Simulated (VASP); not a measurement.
# Rb2Pd (I4/mmm) in VASP: further runs

The runs below take Rb2Pd through single point, with r2SCAN.

Everything below comes from runs of VASP 6.6.1. Logs are shortened: lines on timing, memory, paths and dates and some standing lists are left out, and cuts for length are marked.

## 1. The cell of the first run

Symmetry: I4/mmm, No. 139, tetragonal system. The conventional cell has a = 6.546 Å, b = 6.546 Å, c = 6.545 Å, α = 90.00°, β = 90.00°, γ = 90.00°. Within 4.3 Å of Rb (site symmetry -4m2) lie 2 Rb at 3.27 Å and 4 Pd at 3.66 Å. Within 4.8 Å of Pd (site symmetry 4/mmm) lie 8 Rb at 3.66 Å.

## 2. Single point, r2SCAN

File POSCAR:

```
Rb2Pd
1.0
    0.0000000000      4.6283887135      3.2722708204
    4.6283887135      0.0000000000      3.2722708204
    4.6283887135      4.6283887135      0.0000000000
Rb Pd
2 1
Direct
    0.2500000000      0.2500000000      0.2500000000
    0.7500000000      0.7500000000      0.7500000000
    0.0000000000      0.0000000000      0.0000000000
```

File INCAR.step1:

```
SYSTEM = Rb2Pd
  ALGO = Normal
  EDIFF = 1E-4
  ENCUT = 520
  GGA = PE
  ISMEAR = 0
  LASPH = .TRUE.
  LCHARG = .FALSE.
  LREAL = .FALSE.
  LWAVE = .TRUE.
  NBANDS = 21
  NELM = 100
  PREC = Accurate
  SIGMA = 0.05
```

File INCAR.step2:

```
SYSTEM = Rb2Pd
  ALGO = Normal
  EDIFF = 1E-7
  ENCUT = 520
  ISIF = 2
  ISMEAR = 0
  ISTART = 1
  LASPH = .TRUE.
  LCHARG = .TRUE.
  LELF = .TRUE.
  LMIXTAU = .TRUE.
  LREAL = .FALSE.
  LVHAR = .TRUE.
  LWAVE = .FALSE.
  METAGGA = R2SCAN
  NBANDS = 21
  NELM = 100
  PREC = Accurate
  SIGMA = 0.05
```

File KPOINTS:

```
k-points
0
G
  6 6 6
  0 0 0
```

Potentials or basis: VASP PAW PBE potentials, release 64 (Rb_sv, Pd).

Started as:

```bash
$ cat potpaw_PBE.64/Rb_sv/POTCAR potpaw_PBE.64/Pd/POTCAR > POTCAR
$ cp INCAR.step1 INCAR
$ mpirun -np 1 vasp_std > vasp.out
$ cp INCAR.step2 INCAR
$ mpirun -np 1 vasp_std > vasp.out
```

OUTCAR:

```text
SYSTEM = Rb2Pd
   EDIFF = 1E-7
   ENCUT = 520
   ISIF = 2
   ISMEAR = 0
   ISTART = 1
   LASPH = .TRUE.
   LREAL = .FALSE.
   METAGGA = R2SCAN
   NELM = 100
   PREC = Accurate

 ion  position               nearest neighbor table
   1  0.250  0.250  0.250-   2 3.27   2 3.27   3 3.66   3 3.66   3 3.66   3 3.66   2 4.63   2 4.63
                             2 4.63   2 4.63
   2  0.750  0.750  0.750-   1 3.27   1 3.27   3 3.66   3 3.66   3 3.66   3 3.66   1 4.63   1 4.63
                             1 4.63   1 4.63
   3  0.000  0.000  0.000-   2 3.66   2 3.66   2 3.66   1 3.66   2 3.66   1 3.66   1 3.66   1 3.66

  LATTYP: Found a body centered tetragonal cell.
 ALAT       =     6.5455300906
 C/A-ratio  =     0.9998489886

  Lattice vectors:

 A1 = (   0.0000000000,  -4.6283887135,  -3.2722708204)
 A2 = (   0.0000000000,   4.6283887135,  -3.2722708204)
 A3 = (   4.6283887135,   0.0000000000,   3.2722708204)

Analysis of symmetry for initial positions (statically):
=====================================================================
 Subroutine PRICEL returns:
 Original cell was already a primitive cell.

 Routine SETGRP: Setting up the symmetry group for a
 body centered tetragonal supercell.

 Subroutine GETGRP returns: Found 16 space group operations
 (whereof 16 operations were pure point group operations)
 out of a pool of 16 trial point group operations.

The static configuration has the point symmetry D_4h.

Analysis of symmetry for dynamics (positions and initial velocities):
=====================================================================
 Subroutine PRICEL returns:
 Original cell was already a primitive cell.

 Routine SETGRP: Setting up the symmetry group for a
 body centered tetragonal supercell.

 Subroutine GETGRP returns: Found 16 space group operations
 (whereof 16 operations were pure point group operations)
 out of a pool of 16 trial point group operations.

The dynamic configuration has the point symmetry D_4h.

 Subroutine INISYM returns: Found 16 space group operations
 (whereof 16 operations are pure point group operations),
 and found     1 'primitive' translations

----------------------------------------------------------------------------------------

                                     Primitive cell

  volume of cell :     140.1971

  direct lattice vectors                    reciprocal lattice vectors
     0.000000000  4.628388713  3.272270820    -0.108028956  0.108028956  0.152799089
     4.628388713  0.000000000  3.272270820     0.108028956 -0.108028956  0.152799089
     4.628388713  4.628388713  0.000000000     0.108028956  0.108028956 -0.152799089

  length of vectors
     5.668310013  5.668310013  6.545530091     0.216074228  0.216074228  0.216074228

  position of ions in fractional coordinates (direct lattice)
     0.250000000  0.250000000  0.250000000
     0.750000000  0.750000000  0.750000000
     0.000000000  0.000000000  0.000000000

  ion indices of the primitive-cell ions
   primitive index   ion index
                 1           1
                 2           2
                 3           3

----------------------------------------------------------------------------------------

 KPOINTS: k-points

Automatic generation of k-mesh.
 Grid dimensions read from file:
 generate k-points for:    6    6    6

 Generating k-lattice:

  Cartesian coordinates                     Fractional coordinates (reciprocal lattice)
    -0.018004826  0.018004826  0.025466515     0.166666667  0.000000000  0.000000000
     0.018004826 -0.018004826  0.025466515     0.000000000  0.166666667  0.000000000
     0.018004826  0.018004826 -0.025466515     0.000000000  0.000000000  0.166666667

  Length of vectors
     0.036012371  0.036012371  0.036012371

  Shift w.r.t. Gamma in fractional coordinates (k-lattice)
     0.000000000  0.000000000  0.000000000

 Subroutine IBZKPT returns following result:
 ===========================================

 Found     30 irreducible k-points:

 Following reciprocal coordinates:
            Coordinates               Weight
  0.000000  0.000000  0.000000      1.000000
  0.166667  0.000000  0.000000      8.000000
  0.333333  0.000000  0.000000      8.000000
  0.500000  0.000000  0.000000      4.000000
  0.166667  0.166667  0.000000      2.000000
  0.333333  0.166667  0.000000      8.000000
[... 16 lines left out ...]
  0.333333  0.000000  0.333333      4.000000
  0.500000  0.000000  0.333333     16.000000
 [... further k-points ...]
   k-points           NKPTS =     30   k-points in BZ     NKDIM =     30   number of bands    NBANDS=     21
   number of dos      NEDOS =    301   number of ions     NIONS =      3
   total plane-waves  NPLWV =  88200
   dimension x,y,z NGX =    42 NGY =   42 NGZ =   50
   dimension x,y,z NGXF=    84 NGYF=   84 NGZF=  100
   ions per type =               2   1
   NGX,Y,Z   is equivalent  to a cutoff of  12.32, 12.32, 12.70 a.u.
   NGXF,Y,Z  is equivalent  to a cutoff of  24.64, 24.64, 25.40 a.u.
 SYSTEM =  Rb2Pd
   PREC   = accura    normal or accurate (medium, high low for compatibility)
   ISTART =      1    job   : 0-new  1-cont  2-samecut
   ICHARG =      0    charge: 1-file 2-atom 10-const
   ISPIN  =      1    spin polarized calculation?
   LNONCOLLINEAR =      F non collinear calculations
   LSORBIT =      F    spin-orbit coupling
   LASPH  =      T    aspherical Exc in radial PAW
   ENCUT  =  520.0 eV  38.22 Ry    6.18 a.u.  10.54 10.54 12.17*2*pi/ulx,y,z
   NELM   =    100;   NELMIN=  2; NELMDL=  0     # of ELM steps
   EDIFF  = 0.1E-06   stopping-criterion for ELM
   LREAL  =      F    real-space projection
   EDIFFG = 0.1E-05   stopping-criterion for IOM
   NSW    =      0    number of steps for IOM
   IBRION =     -1    ionic relax: 0-MD 1-quasi-New 2-CG
   NFREE  =      0    steps in history (QN), initial steepest desc. (CG)
   ISIF   =      2    stress and relaxation
   ISYM   =      2    0-nonsym 1-usesym 2-fastsym
   POTIM  = 0.5000    time-step for ionic-motion
   TEBEG  =    0.0;   TEEND  =   0.0 temperature during run
   PSTRESS=    0.0 pullay stress
   NELECT =      28.0000    total number of electrons
   NUPDOWN=      -1.0000    fix difference up-down
   EMIN   =  10.00;   EMAX   =-10.00  energy-range for DOS
   EFERMI =   0.00;   METHOD = LEGACY
   ISMEAR =     0;   SIGMA  =   0.05  broadening in eV -4-tet -1-fermi 0-gaus
   EFERMI_NEDOS =   21; number of points for ismear=-14 and -15
   IALGO  =     38    algorithm
   IMIX   =      4    mixing-type and parameters
     AMIX     =   0.40;   BMIX     =  1.00
     AMIX_MAG =   1.60;   BMIX_MAG =  1.00
  volume/ion in A,a.u.               =      46.73       315.37
  Fermi-wavevector in a.u.,A,eV,Ry     =   0.956932  1.808340 12.459119  0.915719
  Thomas-Fermi vector in A             =   2.085905
   LORBIT       =      0    0 simple, 1 ext, 2 COOP (PROOUT), +10 PAW based schemes
   METAGGA = R2SCAN    functional components
   LHFCALC =     F    Hartree Fock is set to
   AEXX    =    0.0000 exact exchange contribution
   IVDW    =     0    specifies the selected vdW correction
   LEPSILON=     F    determine dielectric tensor
   LRPA    =     F    only Hartree local field effects (RPA)
 non-spin polarized calculation
 Gauss-broadening in eV      SIGMA  =   0.05
  energy-cutoff  :      520.00
  volume of cell :      140.20
 maximum number of plane-waves:      3805
   NGX = 21   NGY = 21   NGZ = 25

 number of electron      28.0000001 magnetization

 Free energy of the ion-electron system (eV)
  ---------------------------------------------------
  ext. energy  EPLUGINS =         0.00000000
  ---------------------------------------------------
  free energy    TOTEN  =       -49.90146269 eV

  energy without entropy =      -49.90146269  energy(sigma->0) =      -49.90146269

 E-fermi :   0.7892     XC(G=0):  -7.3872

 val. band max:        0.5537550171   @ k =  -0.3333   0.1667   0.5000
 cond. band min:       1.3384499298   @ k =   0.5000   0.0000   0.5000
 fundamental gap:      0.7846949127
 Fermi energy:         0.7891755709

 k-point     1 :       0.0000    0.0000    0.0000
  band No.  band energies     occupation
      1     -28.5553      2.00000
      2     -28.3188      2.00000
      3     -13.0495      2.00000
      4     -11.9718      2.00000
      5     -11.9718      2.00000
      6     -11.8049      2.00000
[... 13 lines left out ...]
     20       5.9853      0.00000
     21       6.9842      0.00000

 k-point     2 :       0.1667    0.0000    0.0000
  band No.  band energies     occupation
      1     -28.5399      2.00000
      2     -28.3351      2.00000
      3     -12.9493      2.00000
      4     -11.9653      2.00000
      5     -11.9632      2.00000
      6     -11.8189      2.00000
[... 13 lines left out ...]
     20       6.2554      0.00000
     21       6.8376      0.00000

 k-point     3 :       0.3333    0.0000    0.0000
  band No.  band energies     occupation
      1     -28.4975      2.00000
      2     -28.3793      2.00000
      3     -12.6669      2.00000
      4     -11.9434      2.00000
      5     -11.9378      2.00000
      6     -11.8560      2.00000
[... 13 lines left out ...]
     20       5.9380      0.00000
     21       6.4341      0.00000
[... 457 lines left out ...]
 k-point    23 :       0.3333    0.0000    0.3333
  band No.  band energies     occupation
      1     -28.5518      2.00000
      2     -28.3216      2.00000
      3     -13.0600      2.00000
      4     -12.0757      2.00000
      5     -11.9653      2.00000
      6     -11.8120      2.00000
[... 13 lines left out ...]
     20       5.5199      0.00000
     21       6.0604      0.00000

 k-point    24 :       0.5000    0.0000    0.3333
  band No.  band energies     occupation
      1     -28.5359      2.00000
      2     -28.3384      2.00000
      3     -12.9615      2.00000
      4     -12.0802      2.00000
      5     -11.9556      2.00000
      6     -11.8279      2.00000
[... 13 lines left out ...]
     20       5.4749      0.00000
     21       5.8885      0.00000

 [... further k-points ...]

------------------------ aborting loop because EDIFF is reached ----------------------------------------

  FORCE on cell =-STRESS in cart. coord.  units (eV):
  Direction    XX          YY          ZZ          XY          YZ          ZX
  --------------------------------------------------------------------------------------
  -------------------------------------------------------------------------------------
  Total       -2.2607419     -2.2607419      3.0619951      0.0000000      0.0000000     -0.0000000
  in kB      -25.8358450    -25.8358450     34.9925983      0.0000000      0.0000000     -0.0000000
  external PRESSURE =      -5.5596972 kB  Pullay stress =       0.0000000 kB

 VOLUME and BASIS-vectors are now :
 -----------------------------------------------------------------------------
  energy-cutoff  :      520.00
  volume of cell :      140.20
      direct lattice vectors                 reciprocal lattice vectors
     0.000000000  4.628388713  3.272270820    -0.108028956  0.108028956  0.152799089
     4.628388713  0.000000000  3.272270820     0.108028956 -0.108028956  0.152799089
     4.628388713  4.628388713  0.000000000     0.108028956  0.108028956 -0.152799089

 POSITION                                       TOTAL-FORCE (eV/Angst)
 -----------------------------------------------------------------------------------
      2.31419      2.31419      1.63614        -0.000000     -0.000000     -0.000000
      6.94258      6.94258      4.90841         0.000000      0.000000      0.000000
      0.00000      0.00000      0.00000         0.000000     -0.000000     -0.000000
 -----------------------------------------------------------------------------------
    total drift:                               -0.000000     -0.000000      0.000000

  FREE ENERGIE OF THE ION-ELECTRON SYSTEM (eV)
  ---------------------------------------------------
  free  energy   TOTEN  =       -49.9014626926 eV

  energy  without entropy=      -49.9014626926  energy(sigma->0) =      -49.90146269
```

It took 9.3 min on 1 thread of Oxide Virtual Turin-like, shared host; peak memory 0.33 GiB.

Results:

```
Free energy            : -49.9015 eV
Pressure               : -0.6 GPa
Band gap on the k mesh : 0.78 eV (least direct gap 0.89 eV)
```

Caveat: the stress differs along the axes, from -3 to 3 GPa; the PAW data sets were made with another functional, which shifts forces and pressure a little. A k mesh can miss the band edges.

[end of part 1 of 2]

The gap in the log of VASP goes by the Fermi energy; the results here count the filled bands.